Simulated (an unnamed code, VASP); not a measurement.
**Al34Ga20O81 (amorphous 37Ga2O3-63Al2O3 (mol %)) in two plane-wave programs**

Wanted: the spread between two codes on one cell, functional and k mesh. The cell is taken from a series of runs on this material, whose earlier steps may have relaxed, scaled, displaced or heated it; both programs get it as it stands.

Calculated with the unnamed code; plane waves, with VASP 6.6.1 beside it; PBE.

## Step 1: Set-up

The cell holds 135 atoms: 20 Ga, 34 Al and 81 O. Cell: a = 11.052 Å, b = 11.052 Å, c = 11.052 Å, α = 90.0°, β = 90.0°, γ = 90.0°. As first built, before any earlier steps moved the atoms or strained the cell (in the runner's words): 135 atoms (20 Fe, 34 Al, 81 O) placed at random at 3.55 g/cm^3, melted at 5000 K for 10 ps at fixed volume with the Morse and Coulomb pair potential with partial charges (Pedone, Malavasi, Menziani, Cormack and Segre, J. Phys. Chem. B 110, 11780 (2006)). Quenched from 5000 K to 300 K at 50 K/ps and fixed volume, held 10 ps at zero pressure, then minimised at fixed cell. Then Fe was replaced by Ga and the cell scaled by 1.006 (the potential has no terms for the new elements, so the cell is a start for a DFT relaxation). The cell carries charge −1.

## Step 2: unnamed code: single point, PBE

The unnamed code runs on its PAW soft_1 files.

A single point takes one fixed geometry, so differences don't come from the geometry; what else differs is listed under the comparison.

input.yaml

```yaml
crystal:
  lattice:
    - [11.05227, 0.0, 0.0]
    - [0.0, 11.05227, 0.0]
    - [0.0, 0.0, 11.05227]
  atoms:
    - { symbol: Ga, position: [0.68432, 0.83091, 0.47264] }
    - { symbol: Ga, position: [0.24502, 0.62371, 0.36201] }
    - { symbol: Ga, position: [0.31903, 0.21724, 0.38215] }
    - { symbol: Ga, position: [0.57149, 0.59811, 0.82086] }
    - { symbol: Ga, position: [0.09529, 0.41264, 0.69547] }
    - { symbol: Ga, position: [0.84176, 0.42884, 0.83661] }
    - { symbol: Ga, position: [0.22676, 0.76931, 0.1267] }
    - { symbol: Ga, position: [0.53287, 0.89482, 0.76846] }
    - { symbol: Ga, position: [0.74606, 0.52406, 0.31931] }
    - { symbol: Ga, position: [0.45302, 0.57593, 0.08775] }
    - { symbol: Ga, position: [0.15371, 0.46198, 0.15944] }
    - { symbol: Ga, position: [0.38089, 0.77811, 0.51582] }
    - { symbol: Ga, position: [0.37918, 0.51802, 0.62765] }
    - { symbol: Ga, position: [0.86606, 0.13989, 0.99428] }
    - { symbol: Ga, position: [0.47214, 0.85116, 0.05349] }
    - { symbol: Ga, position: [0.95978, 0.6462, 0.20348] }
    - { symbol: Ga, position: [0.86622, 0.71476, 0.73663] }
    - { symbol: Ga, position: [0.71791, 0.94008, 0.94896] }
    - { symbol: Ga, position: [0.31346, 0.43004, 0.88536] }
    - { symbol: Ga, position: [0.32749, 0.20758, 0.12848] }
    - { symbol: Al, position: [0.94975, 0.82475, 0.00479] }
    - { symbol: Al, position: [0.1442, 0.8857, 0.47347] }
    - { symbol: Al, position: [0.85245, 0.38264, 0.12822] }
    - { symbol: Al, position: [0.07627, 0.58889, 0.91774] }
    - { symbol: Al, position: [0.32746, 0.72831, 0.85091] }
    - { symbol: Al, position: [0.4293, 0.2888, 0.59561] }
    - { symbol: Al, position: [0.20125, 0.98279, 0.99431] }
    - { symbol: Al, position: [0.74679, 0.02241, 0.65998] }
    - { symbol: Al, position: [0.02716, 0.94265, 0.22718] }
    - { symbol: Al, position: [0.66084, 0.59663, 0.54819] }
[... 99 atom lines left out ...]
    - { symbol: O, position: [0.95644, 0.65927, 0.00257] }
    - { symbol: O, position: [0.28921, 0.89611, 0.87099] }
    - { symbol: O, position: [0.80346, 0.36532, 0.28107] }
    - { symbol: O, position: [0.19612, 0.26772, 0.48968] }
    - { symbol: O, position: [0.8988, 0.61293, 0.36403] }
    - { symbol: O, position: [0.58826, 0.29245, 0.60677] }
total_charge: -1
kpoints:
  mp_grid: { grid: [1, 1, 1] }
hamiltonian:
  xc: pbe
  pseudopotentials: { kind: paw, paw: { folder: soft_1 } }
scf:
  occupations: { method: fermi_dirac, width: 0.01 }
  lower_state_search: "off"
output:
  forces: true
  stress: true
  populations: true
  dos:
    method: { smearing: { sigma: 0.08 } }
    de: 0.1
    projected: { site_lists: { Al: [Al], Ga: [Ga], O: [O] } }
  eigenvalues: true
  write_density: true
  write_potential: true
  volumetric_format: npy
magnetization:
  spin_polarized: true
  initial_magnetization: 1
```

Launch:

```
$ dft run input.yaml --threads 4 --pin off --max-ram 8192MiB --backend cpu --events-out ev --progress --plain --runs-dir out
```

Numbers of over 12 decimals in the logs are rounded to 6 here.

The log of the run:

```text
Engine: dft, aarch64-unknown-linux-gnu
Pseudopotentials: kind: paw
Pseudopotential: Ga, paw, valence charge 13, recommended cutoff 420 eV (normal), soft_1/Ga.paw
Pseudopotential: Al, paw, valence charge 3, recommended cutoff 420 eV (normal), soft_1/Al.paw
Pseudopotential: O, paw, valence charge 6, recommended cutoff 420 eV (normal), soft_1/O.paw
Functional definition: PBE
  parameter kappa = 0.804
  parameter beta = 0.066725
  exchange = pbe_x(kappa = kappa, mu = beta*pi^2/3)
  correlation = pbe_c(beta = beta)
Crystal: 135 atoms, lattice volume = 1350.064 Å³
Basis set: ecut = 420 eV, 26529 PW (Γ), exchange–correlation on 150×150×150 points (8 copies of the dense FFT grid, shifted against one another)
Bands: 560, of which v1, the nominal top of the filled ones, is band 425 counted from 1 (424 counted from 0)
Symmetry: 1 space group operations
Space group: P1 (ITA 1), of the structure as read, at distance tolerance 1.1e-4 Å
Magnetic group: BNS 1.1 (UNI 1), of the structure as read, at distance tolerance 1.1e-4 Å
k-points: 1
Non-local potential: Ga, projectors of the file, l = 0: 2, l = 1: 2, l = 2: 3, l = 3: 1
Non-local potential: Al, projectors of the file, l = 0: 2, l = 1: 2, l = 2: 1
Non-local potential: O, projectors of the file, l = 0: 2, l = 1: 2, l = 2: 1
PAW form: soft (Blöchl's): semilocal exchange-correlation on the pseudo side does not see the compensation charge
PAW one-centre angular grid: Ga, 590 points (default); XC on 64 Gauss nodes
PAW one-centre angular grid: Al, 110 points (default); XC on 64 Gauss nodes
PAW one-centre angular grid: O, 110 points (default); XC on 64 Gauss nodes
Initial density: superposition of atomic densities (chi_scale 0.1, normalization cell, long waves 28 % of neutral atoms scaled as one to the charged cell's electrons (reshape's long-wave potential 1.28 eV rms, cloud 1.88 Å wide))
Starting moments: Σ|m| = 1 μB on 135 of 135 sites
Initial wavefunctions: pseudopotential atomic-orbital guess
Functional: x = pbe(κ = 0.804, μ = 0.219515), c = pbe(β = 0.066725)
SCF iter   1: F=—  HF=-140063.213909 eV  |F-HF|=—  |Δ(HF+E_count)|=         —  Δρ=6.41e-2 (↑6.29e-2 ↓6.41e-2)  dr2=1.69e2  dr2_m=1.73e-2  M=1.000 μB ∫|m|=1.069 μB  β_m=1.00  ethr=3.10e-3  ⟨swp⟩=6.0  Hψ=4392  notcnv=0  defer=38
preconditioner: auto → Resta (q_TF=auto, 2.525 Å⁻¹)  ε∞=3.5  [insulator: Δε(μ)=1.343 eV  Ē_g=18.500 eV  σ=0.010 eV  W_gap=1.00  n_scr=364 (ndim 8)  ℏωp=29.4 eV  f_vac=0.001  D(μ)=0.00/eV (n_scr^D=0)  ε∞_Penn≈3.5]
spin=Collinear: Resta preconditioning applied to the charge; magnetization (m = ρ↑ − ρ↓) channel mixes plain (no charge-response kernel on spin).
SCF iter   2: F=—  HF=-140028.577540 eV  |F-HF|=—  |Δ(HF+E_count)|=         —  Δρ=3.70e-2 (↑3.69e-2 ↓3.70e-2)  dr2=5.79e1  dr2_m=8.75e-4  M=0.809 μB ∫|m|=0.920 μB  β_m=0.30  ethr=3.10e-3  ⟨swp⟩=3.0  Hψ=2073  notcnv=0  defer=259
Mixer restart at iter 2: flushing history
SCF iter   3: F=—  HF=-140017.679985 eV  |F-HF|=—  |Δ(HF+E_count)|=    1.09e1  Δρ=2.47e-2 (↑2.47e-2 ↓2.47e-2)  dr2=2.53e1  dr2_m=1.13e-3  M=0.772 μB ∫|m|=0.879 μB  β_m=0.30  ethr=3.10e-3  ⟨swp⟩=3.5  Hψ=1711  notcnv=0  defer=259
SCF iter   4: F=—  HF=-140009.884335 eV  |F-HF|=—  |Δ(HF+E_count)|=    7.80e0  Δρ=9.12e-3 (↑9.12e-3 ↓9.00e-3)  dr2=2.46e0  dr2_m=1.93e-3  M=0.697 μB ∫|m|=0.799 μB  β_m=0.30  ethr=2.98e-3  ⟨swp⟩=3.5  Hψ=2090  notcnv=0  defer=262
SCF iter   5: F=—  HF=-140009.493417 eV  |F-HF|=—  |Δ(HF+E_count)|=   3.91e-1  Δρ=2.56e-3 (↑2.44e-3 ↓2.56e-3)  dr2=1.82e-1  dr2_m=1.33e-3  M=0.658 μB ∫|m|=0.756 μB  β_m=0.30  ethr=2.89e-4  ⟨swp⟩=3.0  Hψ=1561  notcnv=0  defer=262
SCF iter   6: F=—  HF=-140009.591598 eV  |F-HF|=—  |Δ(HF+E_count)|=   9.82e-2  Δρ=2.09e-3 (↑1.97e-3 ↓2.09e-3)  dr2=1.03e-1  dr2_m=7.59e-4  M=0.639 μB ∫|m|=0.734 μB  β_m=0.30  ethr=2.14e-5  ⟨swp⟩=2.5  Hψ=868  notcnv=0  defer=262
SCF iter   7: F=—  HF=-140009.667354 eV  |F-HF|=—  |Δ(HF+E_count)|=   7.58e-2  Δρ=3.83e-4 (↑3.83e-4 ↓3.82e-4)  dr2=6.29e-3  dr2_m=3.94e-4  M=0.620 μB ∫|m|=0.712 μB  β_m=0.30  ethr=1.22e-5  ⟨swp⟩=4.0  Hψ=1564  notcnv=0  defer=262
SCF iter   8: F=—  HF=-140009.671075 eV  |F-HF|=—  |Δ(HF+E_count)|=   3.72e-3  Δρ=2.33e-4 (↑2.31e-4 ↓2.33e-4)  dr2=1.60e-3  dr2_m=2.61e-4  M=0.603 μB ∫|m|=0.692 μB  β_m=0.30  ethr=7.41e-7  ⟨swp⟩=3.0  Hψ=1332  notcnv=0  defer=262
Mixer restart at iter 8: flushing history
spin-set hold released at iteration 8 (site moments contracting): the magnetisation degrees of freedom join the quasi-Newton model from the next iteration; the mixer history was flushed
SCF iter   9: F=—  HF=-140009.672147 eV  |F-HF|=—  |Δ(HF+E_count)|=   1.07e-3  Δρ=1.80e-4 (↑1.80e-4 ↓1.77e-4)  dr2=9.07e-4  dr2_m=1.69e-4  M=0.588 μB ∫|m|=0.674 μB  β_m=0.64  ethr=1.88e-7  ⟨swp⟩=2.0  Hψ=1443  notcnv=0  defer=262
[...]
--- Löwdin populations: 135 sites ---
  site symbol       q [e]    m [muB]
     0     Ga     11.9390     0.0028
     1     Ga     11.9455     0.0043
     2     Ga     11.9294     0.0025
     3     Ga     11.9584     0.0045
     4     Ga     11.9308     0.0045
     5     Ga     11.9239     0.0024
     6     Ga     11.9622     0.0061
     7     Ga     11.9574     0.0030
     8     Ga     11.9445     0.0028
     9     Ga     11.9555     0.0063
    10     Ga     11.9257     0.0025
    11     Ga     11.9835     0.0019
    12     Ga     11.9510     0.0043
    13     Ga     11.9075     0.0023
    14     Ga     11.9415     0.0062
    15     Ga     11.9544     0.0036
    16     Ga     11.9280     0.0057
    17     Ga     11.9276     0.0029
    18     Ga     11.9490     0.0041
    19     Ga     11.9336     0.0030
    20     Al      1.7374     0.0010
    21     Al      1.7385     0.0010
    22     Al      1.6760     0.0015
    23     Al      1.6734     0.0019
[...]
127      O      6.7626     0.0011
   128      O      6.8207     0.0003
   129      O      6.7875     0.0004
   130      O      6.8141     0.0004
   131      O      6.7827     0.0005
   132      O      6.7870     0.0005
   133      O      6.7475     0.0007
   134      O      6.8410     0.0002
  spilling = 0.005309 (of n_electrons = 849.000000)
```

Wall time 3.1 min (4 threads of Arm Neoverse V1, shared host); peak memory 3.7 GiB.

## Step 3: VASP: single point, PBE

The same cell, functional, mesh and smearing now go to VASP, with its own data sets.

Lines of VASP's logs that name or quote its potential files are left out.

INCAR

```
SYSTEM = Al34Ga20O81
PREC = Accurate
ENCUT = 600
EDIFF = 1E-06
NELM = 200
ISMEAR = -1
SIGMA = 0.01
LREAL = Auto
ALGO = Normal
GGA = PE
NELECT = 849
NBANDS = 519
ISPIN = 2
MAGMOM = 0 0 0 0 0 0 0 0 0 0 0 0 0 0 0 0 0 0 0 0 0 0 0 0 0 0 0 0 0 0 0 0 0 0 0 0 0 0 0 0 0 0 0 0 0 0 0 0 0 0 0 0 0 0 0 0 0 0 0 0 0 0 0 0 0 0 0 0 0 0 0 0 0 0 0 0 0 0 0 0 0 0 0 0 0 0 0 0 0 0 0 0 0 0 0 0 0 0 0 0 0 0 0 0 0 0 0 0 0 0 0 0 0 0 0 0 0 0 0 0 0 0 0 0 0 0 0 0 0 0 0 0 0 0 0
LORBIT = 11
LWAVE = .FALSE.
LCHARG = .FALSE.
ISIF = 2
LASPH = .TRUE.
GGA_COMPAT = .FALSE.
```

POSCAR

```
Al34Ga20O81
1.0
   11.0522700000      0.0000000000      0.0000000000
    0.0000000000     11.0522700000      0.0000000000
    0.0000000000      0.0000000000     11.0522700000
Ga Al O
20 34 81
Direct
    0.6843200000      0.8309100000      0.4726400000
    0.2450200000      0.6237100000      0.3620100000
    0.3190300000      0.2172400000      0.3821500000
    0.5714900000      0.5981100000      0.8208600000
    0.0952900000      0.4126400000      0.6954700000
    0.8417600000      0.4288400000      0.8366100000
    0.2267600000      0.7693100000      0.1267000000
    0.5328700000      0.8948200000      0.7684600000
    0.7460600000      0.5240600000      0.3193100000
    0.4530200000      0.5759300000      0.0877500000
    0.1537100000      0.4619800000      0.1594400000
    0.3808900000      0.7781100000      0.5158200000
    0.3791800000      0.5180200000      0.6276500000
    0.8660600000      0.1398900000      0.9942800000
    0.4721400000      0.8511600000      0.0534900000
    0.9597800000      0.6462000000      0.2034800000
    0.8662200000      0.7147600000      0.7366300000
    0.7179100000      0.9400800000      0.9489600000
    0.3134600000      0.4300400000      0.8853600000
    0.3274900000      0.2075800000      0.1284800000
    0.9497500000      0.8247500000      0.0047900000
    0.1442000000      0.8857000000      0.4734700000
    0.8524500000      0.3826400000      0.1282200000
    0.0762700000      0.5888900000      0.9177400000
    0.3274600000      0.7283100000      0.8509100000
    0.4293000000      0.2888000000      0.5956100000
    0.2012500000      0.9827900000      0.9943100000
    0.7467900000      0.0224100000      0.6599800000
    0.0271600000      0.9426500000      0.2271800000
    0.6608400000      0.5966300000      0.5481900000
[... 99 atom lines left out ...]
    0.9564400000      0.6592700000      0.0025700000
    0.2892100000      0.8961100000      0.8709900000
    0.8034600000      0.3653200000      0.2810700000
    0.1961200000      0.2677200000      0.4896800000
    0.8988000000      0.6129300000      0.3640300000
    0.5882600000      0.2924500000      0.6067700000
```

KPOINTS

```
Automatic mesh
0
Gamma
1 1 1
0 0 0
```

Potentials, in the order of the species: Ga_d, Al and O (PBE family, release 64).

Launch:

```
$ export OMP_NUM_THREADS=3
$ mpirun -np 1 vasp_gam
```

The log of the run:

```text
[banner, memory and clock lines left out]
running    1 mpi-ranks, on    1 nodes
[...]
Offloading initialized ...    1 GPUs detected
[...]
LDA part: xc-table for (Slater+PW92), standard interpolation
 POSCAR, INCAR and KPOINTS ok, starting setup
[...]
entering main loop
       N       E                     dE             d eps       ncg     rms          rms(c)
DAV:   1     0.241786701606E+05    0.24179E+05   -0.34065E+05  2100   0.289E+03
DAV:   2     0.544683790843E+04   -0.18732E+05   -0.17653E+05  2076   0.906E+02
DAV:   3    -0.280620427528E+03   -0.57275E+04   -0.53163E+04  2900   0.368E+02
DAV:   4    -0.100405374180E+04   -0.72343E+03   -0.71199E+03  2952   0.139E+02
DAV:   5    -0.103742934817E+04   -0.33376E+02   -0.32953E+02  2736   0.332E+01BRMIX: very serious problems
 the old and the new charge density differ
 old charge density:   848.00000 new  849.00000
    0.679E+01
DAV:   6    -0.901641926300E+03    0.13579E+03   -0.48910E+02  3952   0.675E+01    0.207E+01
DAV:   7    -0.903780465027E+03   -0.21385E+01   -0.50956E+01  2440   0.125E+01    0.132E+01
DAV:   8    -0.903576409631E+03    0.20406E+00   -0.69579E+00  3328   0.767E+00    0.369E+00
DAV:   9    -0.903522756062E+03    0.53654E-01   -0.11390E+00  3552   0.622E+00    0.146E+00
[...]
DAV:  17    -0.903571779736E+03   -0.56718E-05   -0.84579E-05  3176   0.408E-02    0.664E-03
DAV:  18    -0.903571782075E+03   -0.23387E-05   -0.33817E-05  2832   0.171E-02    0.555E-03
DAV:  19    -0.903571782097E+03   -0.22810E-07   -0.35130E-06  1688   0.153E-02
   1 F= -.90357178E+03 E0= -.90356485E+03  d E =-.138617E-01  mag=    -0.0112
```

Hardware: 1 × NVIDIA H100 80GB HBM3 (shared with other runs) with 1 MPI rank × 3 threads of AMD EPYC 7R13 (Zen 3), shared host.

OUTCAR, selected parts (step 3):

```text
  Total       72.2292788    109.5468326     73.6163370     -3.4056845     -0.4620026     -8.0751936
  in kB       85.7174817    130.0037709     87.3635611     -4.0416670     -0.5482776     -9.5831672
  external PRESSURE =     101.0282712 kB  Pullay stress =       0.0000000 kB

 magnetization (x)
# of ion       s       p       d       tot
------------------------------------------
    1       -0.000  -0.000  -0.000  -0.000
    2       -0.000  -0.000  -0.000  -0.000
    3       -0.000  -0.000  -0.000  -0.000
    4       -0.000  -0.000  -0.000  -0.000
    5       -0.000  -0.000  -0.000  -0.000
    6       -0.000  -0.000  -0.000  -0.000
    7       -0.000  -0.000  -0.000  -0.000
    8       -0.000  -0.000  -0.000  -0.000
    9       -0.000  -0.000  -0.000  -0.000
   10       -0.000  -0.000  -0.000  -0.000
   11       -0.000  -0.000  -0.000  -0.000
   12       -0.000  -0.000  -0.000  -0.000
   13       -0.000  -0.000  -0.000  -0.000
[...]
--------------------------------------------------
tot         -0.006  -0.000  -0.000  -0.007

[... 3 further parts left out ...]
[key lines of the parts left out:]
E-fermi :   7.6872
```

This run allows spin, but its moments start at zero, where symmetry between the spins tends to hold them. Its electron count is odd, so without a moment it is a metal by construction.

## Step 4: Differences

Known differences besides the potentials themselves: the cutoff is 420 eV in the unnamed code and 600 eV in VASP (PREC = Accurate, projectors in real space). Total energies have different zeros and are not compared.

Both answers:

```
         quantity  unnamed  VASP  difference
total moment (μB)    0.19  -0.01       +0.20
```

The largest component of a force difference here is 55 meV/Å. The cell carries a charge of -1 e against a uniform background, so its pressure also hangs on how the neutralising background is counted, and in a defect's cell a gap may be the spacing between its levels.

## Step 5: Outcome

- r.m.s. force difference (single point, PBE): 18 meV/Å

What this shows: The r.m.s. force difference is 18 meV/Å (single point, PBE), beyond the 12 meV/Å picked in this series as the mark of a large difference. The single point, PBE pair compares unlike magnetic states, so its differences don't measure the programs. What causes the difference of the single point, PBE pair stays open here. Such differences can come from data sets, numerical settings and the points named under the comparisons, not from the functional's error against experiment.

[Lines on the potential files, build, host, timing and source positions are cut from VASP's logs without a mark.]

[Logs are printed without paths, hosts, clocks, repeated set-up lines and the standing remarks that a program may print on its own settings, such as how far it seeks lower states.]

[Hosts, paths, dates, database ids (printed as entryN), source tags and the programs' standing remarks are cut or masked in the printed files.]

[VASP runs that did not converge can be left out without a line of their own.]
